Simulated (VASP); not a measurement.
# LiGdS2 (P4/mmm) in VASP: a series of runs

LiGdS2 is run at these levels: PBEsol+U; tasks: single point.

Program: VASP 6.6.1. These are calculated values, not measurements. Logs are shortened: lines on timing, memory, paths and dates and some standing lists are left out, and cuts for length are marked.

**1. The cell of the first run**

Symmetry: P4/mmm, No. 123, tetragonal system. The conventional cell has a = 3.983 Å, b = 3.983 Å, c = 5.400 Å, α = 90.00°, β = 90.00°, γ = 90.00°. Li (site symmetry 4/mmm) has 6 S at 2.70 to 2.82 Å within 3.6 Å. Gd (site symmetry 4/mmm) has 6 S at 2.70 to 2.82 Å within 3.6 Å. S (site symmetry 4/mmm) has 2 Li at 2.70 Å and 4 Gd at 2.82 Å within 3.6 Å. S (site symmetry 4/mmm) has 2 Gd at 2.70 Å and 4 Li at 2.82 Å within 3.6 Å.

**2. Single point, PBEsol+U, collinear spin, ferromagnetic start**

The input, INCAR:

```
ALGO = Normal ; EDIFF = 1E-6
ENCUT = 520 ; GGA = PS
ISIF = 2 ; ISMEAR = -1
ISPIN = 2 ; LASPH = T
LCHARG = F ; LDAU = T
LDAUJ = 0 0 0 ; LDAUL = -1 3 -1
LDAUPRINT = 1 ; LDAUTYPE = 2
LDAUU = 0 4.5 0 ; LMAXMIX = 6
LORBIT = 11 ; LREAL = F
LWAVE = F ; MAGMOM = 0 9.1 0 0
NBANDS = 28 ; NELM = 150
PREC = Accurate ; SIGMA = 0.05
```

The input, KPOINTS:

```
k-points
0
Gamma
  6 6 5
```

The input, POSCAR:

```
LiGdS2
1.0
    3.9828296128      0.0000000000      0.0000000000
    0.0000000000      3.9828296128      0.0000000000
    0.0000000000      0.0000000000      5.4004257761
Li Gd S
1 1 2
Direct
    0.0000000000      0.0000000000      0.0000000000
    0.5000000000      0.5000000000      0.5000000000
    0.0000000000      0.0000000000      0.5000000000
    0.5000000000      0.5000000000      0.0000000000
```

Potentials or basis: VASP PAW PBE potentials, release 64 (Li_sv, Gd, S).

Started as:

```sh
$ cat potpaw_PBE.64/Li_sv/POTCAR potpaw_PBE.64/Gd/POTCAR potpaw_PBE.64/S/POTCAR > POTCAR
$ mpirun -np 1 vasp_std > vasp.out
```

OUTCAR:

```text
EDIFF = 1E-6
   ENCUT = 520
   GGA = PS
   ISIF = 2
   ISMEAR = -1
   ISPIN = 2
   LASPH = T
   LORBIT = 11
   LREAL = F
   NELM = 150
   PREC = Accurate

 ion  position               nearest neighbor table
   1  0.000  0.000  0.000-
   2  0.500  0.500  0.500-   4 2.70   4 2.70   3 2.82   3 2.82   3 2.82   3 2.82
   3  0.000  0.000  0.500-   2 2.82   2 2.82   2 2.82   2 2.82
   4  0.500  0.500  0.000-   2 2.70   2 2.70

  LATTYP: Found a simple tetragonal cell.
 ALAT       =     3.9828296128
 C/A-ratio  =     1.3559268915

  Lattice vectors:

 A1 = (   3.9828296128,   0.0000000000,   0.0000000000)
 A2 = (   0.0000000000,   3.9828296128,   0.0000000000)
 A3 = (   0.0000000000,   0.0000000000,   5.4004257761)

Analysis of symmetry for initial positions (statically):
=====================================================================
 Subroutine PRICEL returns:
 Original cell was already a primitive cell.

 Routine SETGRP: Setting up the symmetry group for a
 simple tetragonal supercell.

 Subroutine GETGRP returns: Found 16 space group operations
 (whereof 16 operations were pure point group operations)
 out of a pool of 16 trial point group operations.

The static configuration has the point symmetry D_4h.

Analysis of symmetry for dynamics (positions and initial velocities):
=====================================================================
 Subroutine PRICEL returns:
 Original cell was already a primitive cell.

 Routine SETGRP: Setting up the symmetry group for a
 simple tetragonal supercell.

 Subroutine GETGRP returns: Found 16 space group operations
 (whereof 16 operations were pure point group operations)
 out of a pool of 16 trial point group operations.

The dynamic configuration has the point symmetry D_4h.

Analysis of structural, dynamic, and magnetic symmetry:
=====================================================================
 Subroutine PRICEL returns:
 Original cell was already a primitive cell.

 Routine SETGRP: Setting up the symmetry group for a
 simple tetragonal supercell.

 Subroutine GETGRP returns: Found 16 space group operations
 (whereof 16 operations were pure point group operations)
 out of a pool of 16 trial point group operations.

The overall configuration has the point symmetry D_4h.

 Subroutine INISYM returns: Found 16 space group operations
 (whereof 16 operations are pure point group operations),
 and found     1 'primitive' translations

----------------------------------------------------------------------------------------

                                     Primitive cell

  volume of cell :      85.6666

  direct lattice vectors                    reciprocal lattice vectors
     3.982829613  0.000000000  0.000000000     0.251077776  0.000000000  0.000000000
     0.000000000  3.982829613  0.000000000     0.000000000  0.251077776  0.000000000
     0.000000000  0.000000000  5.400425776     0.000000000  0.000000000  0.185170585

[... 129 lines left out ...]
atom =   2  type =  2  l = 3

 onsite density matrix

spin component  1

  0.9904  0.0000 -0.0008 -0.0000  0.0000 -0.0000 -0.0000
  0.0000  0.9905  0.0000 -0.0000 -0.0000  0.0000 -0.0000
 -0.0008  0.0000  0.9916 -0.0000  0.0000  0.0000 -0.0000
 -0.0000 -0.0000 -0.0000  0.9928  0.0000 -0.0000 -0.0000
  0.0000 -0.0000  0.0000  0.0000  0.9916  0.0000  0.0008
 -0.0000  0.0000  0.0000 -0.0000  0.0000  0.9899 -0.0000
 -0.0000 -0.0000 -0.0000 -0.0000  0.0008 -0.0000  0.9904

spin component  2

  0.0058 -0.0000 -0.0034  0.0000 -0.0000  0.0000 -0.0000
 -0.0000  0.0033 -0.0000  0.0000 -0.0000 -0.0000 -0.0000
 -0.0034 -0.0000  0.0093  0.0000 -0.0000 -0.0000  0.0000
  0.0000  0.0000  0.0000  0.0178 -0.0000  0.0000 -0.0000
 -0.0000 -0.0000 -0.0000 -0.0000  0.0093 -0.0000  0.0034
  0.0000 -0.0000 -0.0000  0.0000 -0.0000  0.0003  0.0000
 -0.0000 -0.0000  0.0000 -0.0000  0.0034  0.0000  0.0058

 occupancies and eigenvectors

  o =  0.0003  v =  0.0000  0.0000  0.0000  0.0000  0.0000  0.0000  0.0000  0.0000  0.0000 -0.0000  0.0000 -0.0000 -1.0000  0.0000      0.0000  0.0000  0.0000  0.0000  0.0000  0.0000  0.0000  0.0000  0.0000  0.0000  0.0000  0.0000  0.0000  0.0000
  o =  0.0033  v =  0.0000  0.0000  0.0000  0.0000  0.0000  0.0000  0.0000  0.0000 -1.0000  0.0000  0.0000 -0.0000 -0.0000  0.0000      0.0000  0.0000  0.0000  0.0000  0.0000  0.0000  0.0000  0.0000  0.0000  0.0000  0.0000  0.0000  0.0000  0.0000
  o =  0.0037  v =  0.0000  0.0000  0.0000  0.0000  0.0000  0.0000  0.0000 -0.8558  0.0000 -0.5173  0.0000 -0.0000  0.0000 -0.0000      0.0000  0.0000  0.0000  0.0000  0.0000  0.0000  0.0000  0.0000  0.0000  0.0000  0.0000  0.0000  0.0000  0.0000
  o =  0.0037  v =  0.0000  0.0000  0.0000  0.0000  0.0000  0.0000  0.0000  0.0000 -0.0000 -0.0000  0.0000  0.5173 -0.0000 -0.8558      0.0000  0.0000  0.0000  0.0000  0.0000  0.0000  0.0000  0.0000  0.0000  0.0000  0.0000  0.0000  0.0000  0.0000
  o =  0.0114  v =  0.0000  0.0000  0.0000  0.0000  0.0000  0.0000  0.0000  0.5173  0.0000 -0.8558  0.0000 -0.0000  0.0000 -0.0000      0.0000  0.0000  0.0000  0.0000  0.0000  0.0000  0.0000  0.0000  0.0000  0.0000  0.0000  0.0000  0.0000  0.0000
  o =  0.0114  v =  0.0000  0.0000  0.0000  0.0000  0.0000  0.0000  0.0000  0.0000  0.0000 -0.0000 -0.0000  0.8558  0.0000  0.5173      0.0000  0.0000  0.0000  0.0000  0.0000  0.0000  0.0000  0.0000  0.0000  0.0000  0.0000  0.0000  0.0000  0.0000
  o =  0.0178  v =  0.0000  0.0000  0.0000  0.0000  0.0000  0.0000  0.0000  0.0000  0.0000  0.0000  1.0000  0.0000  0.0000  0.0000      0.0000  0.0000  0.0000  0.0000  0.0000  0.0000  0.0000  0.0000  0.0000  0.0000  0.0000  0.0000  0.0000  0.0000
  o =  0.9899  v = -0.0000  0.0000 -0.0000  0.0000  0.0000  1.0000 -0.0000  0.0000  0.0000  0.0000  0.0000  0.0000  0.0000  0.0000      0.0000  0.0000  0.0000  0.0000  0.0000  0.0000  0.0000  0.0000  0.0000  0.0000  0.0000  0.0000  0.0000  0.0000
  o =  0.9900  v =  0.0003  0.0000  0.0002 -0.0000 -0.4469  0.0000  0.8946  0.0000  0.0000  0.0000  0.0000  0.0000  0.0000  0.0000      0.0000  0.0000  0.0000  0.0000  0.0000  0.0000  0.0000  0.0000  0.0000  0.0000  0.0000  0.0000  0.0000  0.0000
  o =  0.9900  v = -0.8946  0.0000 -0.4469 -0.0000 -0.0002 -0.0000  0.0003  0.0000  0.0000  0.0000  0.0000  0.0000  0.0000  0.0000      0.0000  0.0000  0.0000  0.0000  0.0000  0.0000  0.0000  0.0000  0.0000  0.0000  0.0000  0.0000  0.0000  0.0000
  o =  0.9905  v = -0.0000 -1.0000  0.0000  0.0000  0.0000  0.0000  0.0000  0.0000  0.0000  0.0000  0.0000  0.0000  0.0000  0.0000      0.0000  0.0000  0.0000  0.0000  0.0000  0.0000  0.0000  0.0000  0.0000  0.0000  0.0000  0.0000  0.0000  0.0000
  o =  0.9920  v =  0.4469 -0.0000 -0.8946 -0.0000  0.0000 -0.0000  0.0000  0.0000  0.0000  0.0000  0.0000  0.0000  0.0000  0.0000      0.0000  0.0000  0.0000  0.0000  0.0000  0.0000  0.0000  0.0000  0.0000  0.0000  0.0000  0.0000  0.0000  0.0000
  o =  0.9920  v = -0.0000  0.0000  0.0000 -0.0000  0.8946 -0.0000  0.4469  0.0000  0.0000  0.0000  0.0000  0.0000  0.0000  0.0000      0.0000  0.0000  0.0000  0.0000  0.0000  0.0000  0.0000  0.0000  0.0000  0.0000  0.0000  0.0000  0.0000  0.0000
  o =  0.9928  v = -0.0000 -0.0000  0.0000 -1.0000 -0.0000  0.0000 -0.0000  0.0000  0.0000  0.0000  0.0000  0.0000  0.0000  0.0000      0.0000  0.0000  0.0000  0.0000  0.0000  0.0000  0.0000  0.0000  0.0000  0.0000  0.0000  0.0000  0.0000  0.0000

 number of electron      32.9999978 magnetization       7.0022194

 Free energy of the ion-electron system (eV)
  ---------------------------------------------------
  ext. energy  EPLUGINS =         0.00000000
  ---------------------------------------------------
  free energy    TOTEN  =       -29.61169504 eV

  energy without entropy =      -29.60987824  energy(sigma->0) =      -29.61078664

 E-fermi :   2.7029     XC(G=0):  -9.5666

 val. band max:        2.6366719708   @ k =   0.5000   0.0000   0.0000
 cond. band min:       2.7336258568   @ k =   0.0000   0.0000   0.0000
 fundamental gap:      0.0969538861
 Fermi energy:         2.7028680367

 spin component 1

 k-point     1 :       0.0000    0.0000    0.0000
  band No.  band energies     occupation
      1     -42.0979      1.00000
      2     -41.7231      1.00000
      3     -19.4507      1.00000
      4     -19.4507      1.00000
      5     -19.3820      1.00000
      6      -9.6912      1.00000
[... 1481 lines left out ...]
     27      10.0784      0.00000
     28      11.3718      0.00000

 [... further k-points ...]

------------------------ aborting loop because EDIFF is reached ----------------------------------------

  FORCE on cell =-STRESS in cart. coord.  units (eV):
  Direction    XX          YY          ZZ          XY          YZ          ZX
  --------------------------------------------------------------------------------------
  -------------------------------------------------------------------------------------
  Total       -1.7679730     -1.7679730     -1.8791453      0.0000000      0.0000000      0.0000000
  in kB      -33.0654745    -33.0654745    -35.1446722      0.0000000      0.0000000      0.0000000
  external PRESSURE =     -33.7585404 kB  Pullay stress =       0.0000000 kB

 VOLUME and BASIS-vectors are now :
 -----------------------------------------------------------------------------
  energy-cutoff  :      520.00
  volume of cell :       85.67
      direct lattice vectors                 reciprocal lattice vectors
     3.982829613  0.000000000  0.000000000     0.251077776  0.000000000  0.000000000
     0.000000000  3.982829613  0.000000000     0.000000000  0.251077776  0.000000000
     0.000000000  0.000000000  5.400425776     0.000000000  0.000000000  0.185170585

 POSITION                                       TOTAL-FORCE (eV/Angst)
 -----------------------------------------------------------------------------------
      0.00000      0.00000      0.00000         0.000000      0.000000      0.000000
      1.99141      1.99141      2.70021         0.000000      0.000000      0.000000
      0.00000      0.00000      2.70021         0.000000      0.000000      0.000000
      1.99141      1.99141      0.00000         0.000000      0.000000      0.000000
 -----------------------------------------------------------------------------------
    total drift:                                0.000000      0.000000      0.000000

  FREE ENERGIE OF THE ION-ELECTRON SYSTEM (eV)
  ---------------------------------------------------
  free  energy   TOTEN  =       -29.6116950401 eV

  energy  without entropy=      -29.6098782447  energy(sigma->0) =      -29.61078664

 total charge

# of ion       s       p       d       f       tot
--------------------------------------------------
    1        2.004   0.035   0.000   0.000   2.039
    2        2.027   5.620   0.472   6.982  15.101
    3        1.313   2.443   0.000   0.000   3.756
    4        1.317   2.415   0.000   0.000   3.732
--------------------------------------------------
tot          6.661  10.513   0.472   6.982  24.627

 magnetization (x)

# of ion       s       p       d       f       tot
--------------------------------------------------
    1       -0.000  -0.000   0.000   0.000  -0.000
    2       -0.005  -0.076   0.052   6.881   6.852
    3       -0.003  -0.031   0.000   0.000  -0.034
    4       -0.002  -0.022   0.000   0.000  -0.025
--------------------------------------------------
tot         -0.010  -0.130   0.052   6.881   6.793
```

Wall time 2 min (1 thread of AMD EPYC 9R45 (Zen 5), shared host); peak memory 0.27 GiB.

What came out:

* Free energy: -29.6117 eV
* Band gap on the k mesh: 0.10 eV (least direct gap 0.19 eV)
* Net moment: 7.00 μB per cell
* Site moments: Li -0.00; Gd +6.85; S -0.03 μB
* Valence electrons inside the program's atomic spheres: Li 2.04; Gd 15.10; S 3.76, 3.73

Levels at points of the mesh, in eV from the valence-band top:
Spin up:
```csv
k point,band 18,band 19,band 20,band 21,band 22,band 23
"(0.00, 0.00, 0.00)",-0.11,-0.09,-0.09,0.10,2.62,2.88
"(0.50, 0.00, 0.00)",-1.94,-0.88,0.00,3.34,3.52,3.95
"(0.50, 0.50, 0.00)",-1.12,-1.12,-0.53,1.23,1.23,3.99
```
Spin down:
| k point | band 10 | band 11 | band 12 | band 13 | band 14 | band 15 | band 16 | band 17 |
| --- | --- | --- | --- | --- | --- | --- | --- | --- |
| (0.00, 0.00, 0.00) | -1.74 | -0.31 | -0.25 | -0.25 | 0.59 | 3.13 | 3.22 | 3.32 |
| (0.50, 0.00, 0.00) | -2.69 | -2.01 | -0.84 | -0.08 | 2.93 | 3.05 | 3.14 | 3.15 |
| (0.50, 0.50, 0.00) | -1.99 | -1.24 | -1.24 | -0.55 | 1.71 | 1.71 | 3.09 | 3.09 |

Eigenvalues of the final occupation matrices:
```csv
site,spin,trace,eigenvalues
site 2 f,1,6.94,0.99 0.99 0.99 0.99 0.99 0.99 0.99
site 2 f,2,0.05,0.00 0.00 0.00 0.00 0.01 0.01 0.02
```

Caveat: the cutoff is under 1.25 times the usual one of these potentials, so pressure, stress and relaxed cells hold a basis-set (Pulay) error; the PAW data sets were made with another functional, which shifts forces and pressure a little; spin-orbit coupling is left out, which moves the levels of the heavy elements; a cell with one magnetic atom can't hold antiferromagnetic order, which such compounds often take. A k mesh can miss the band edges.

(Continued in part 2 of 2.)
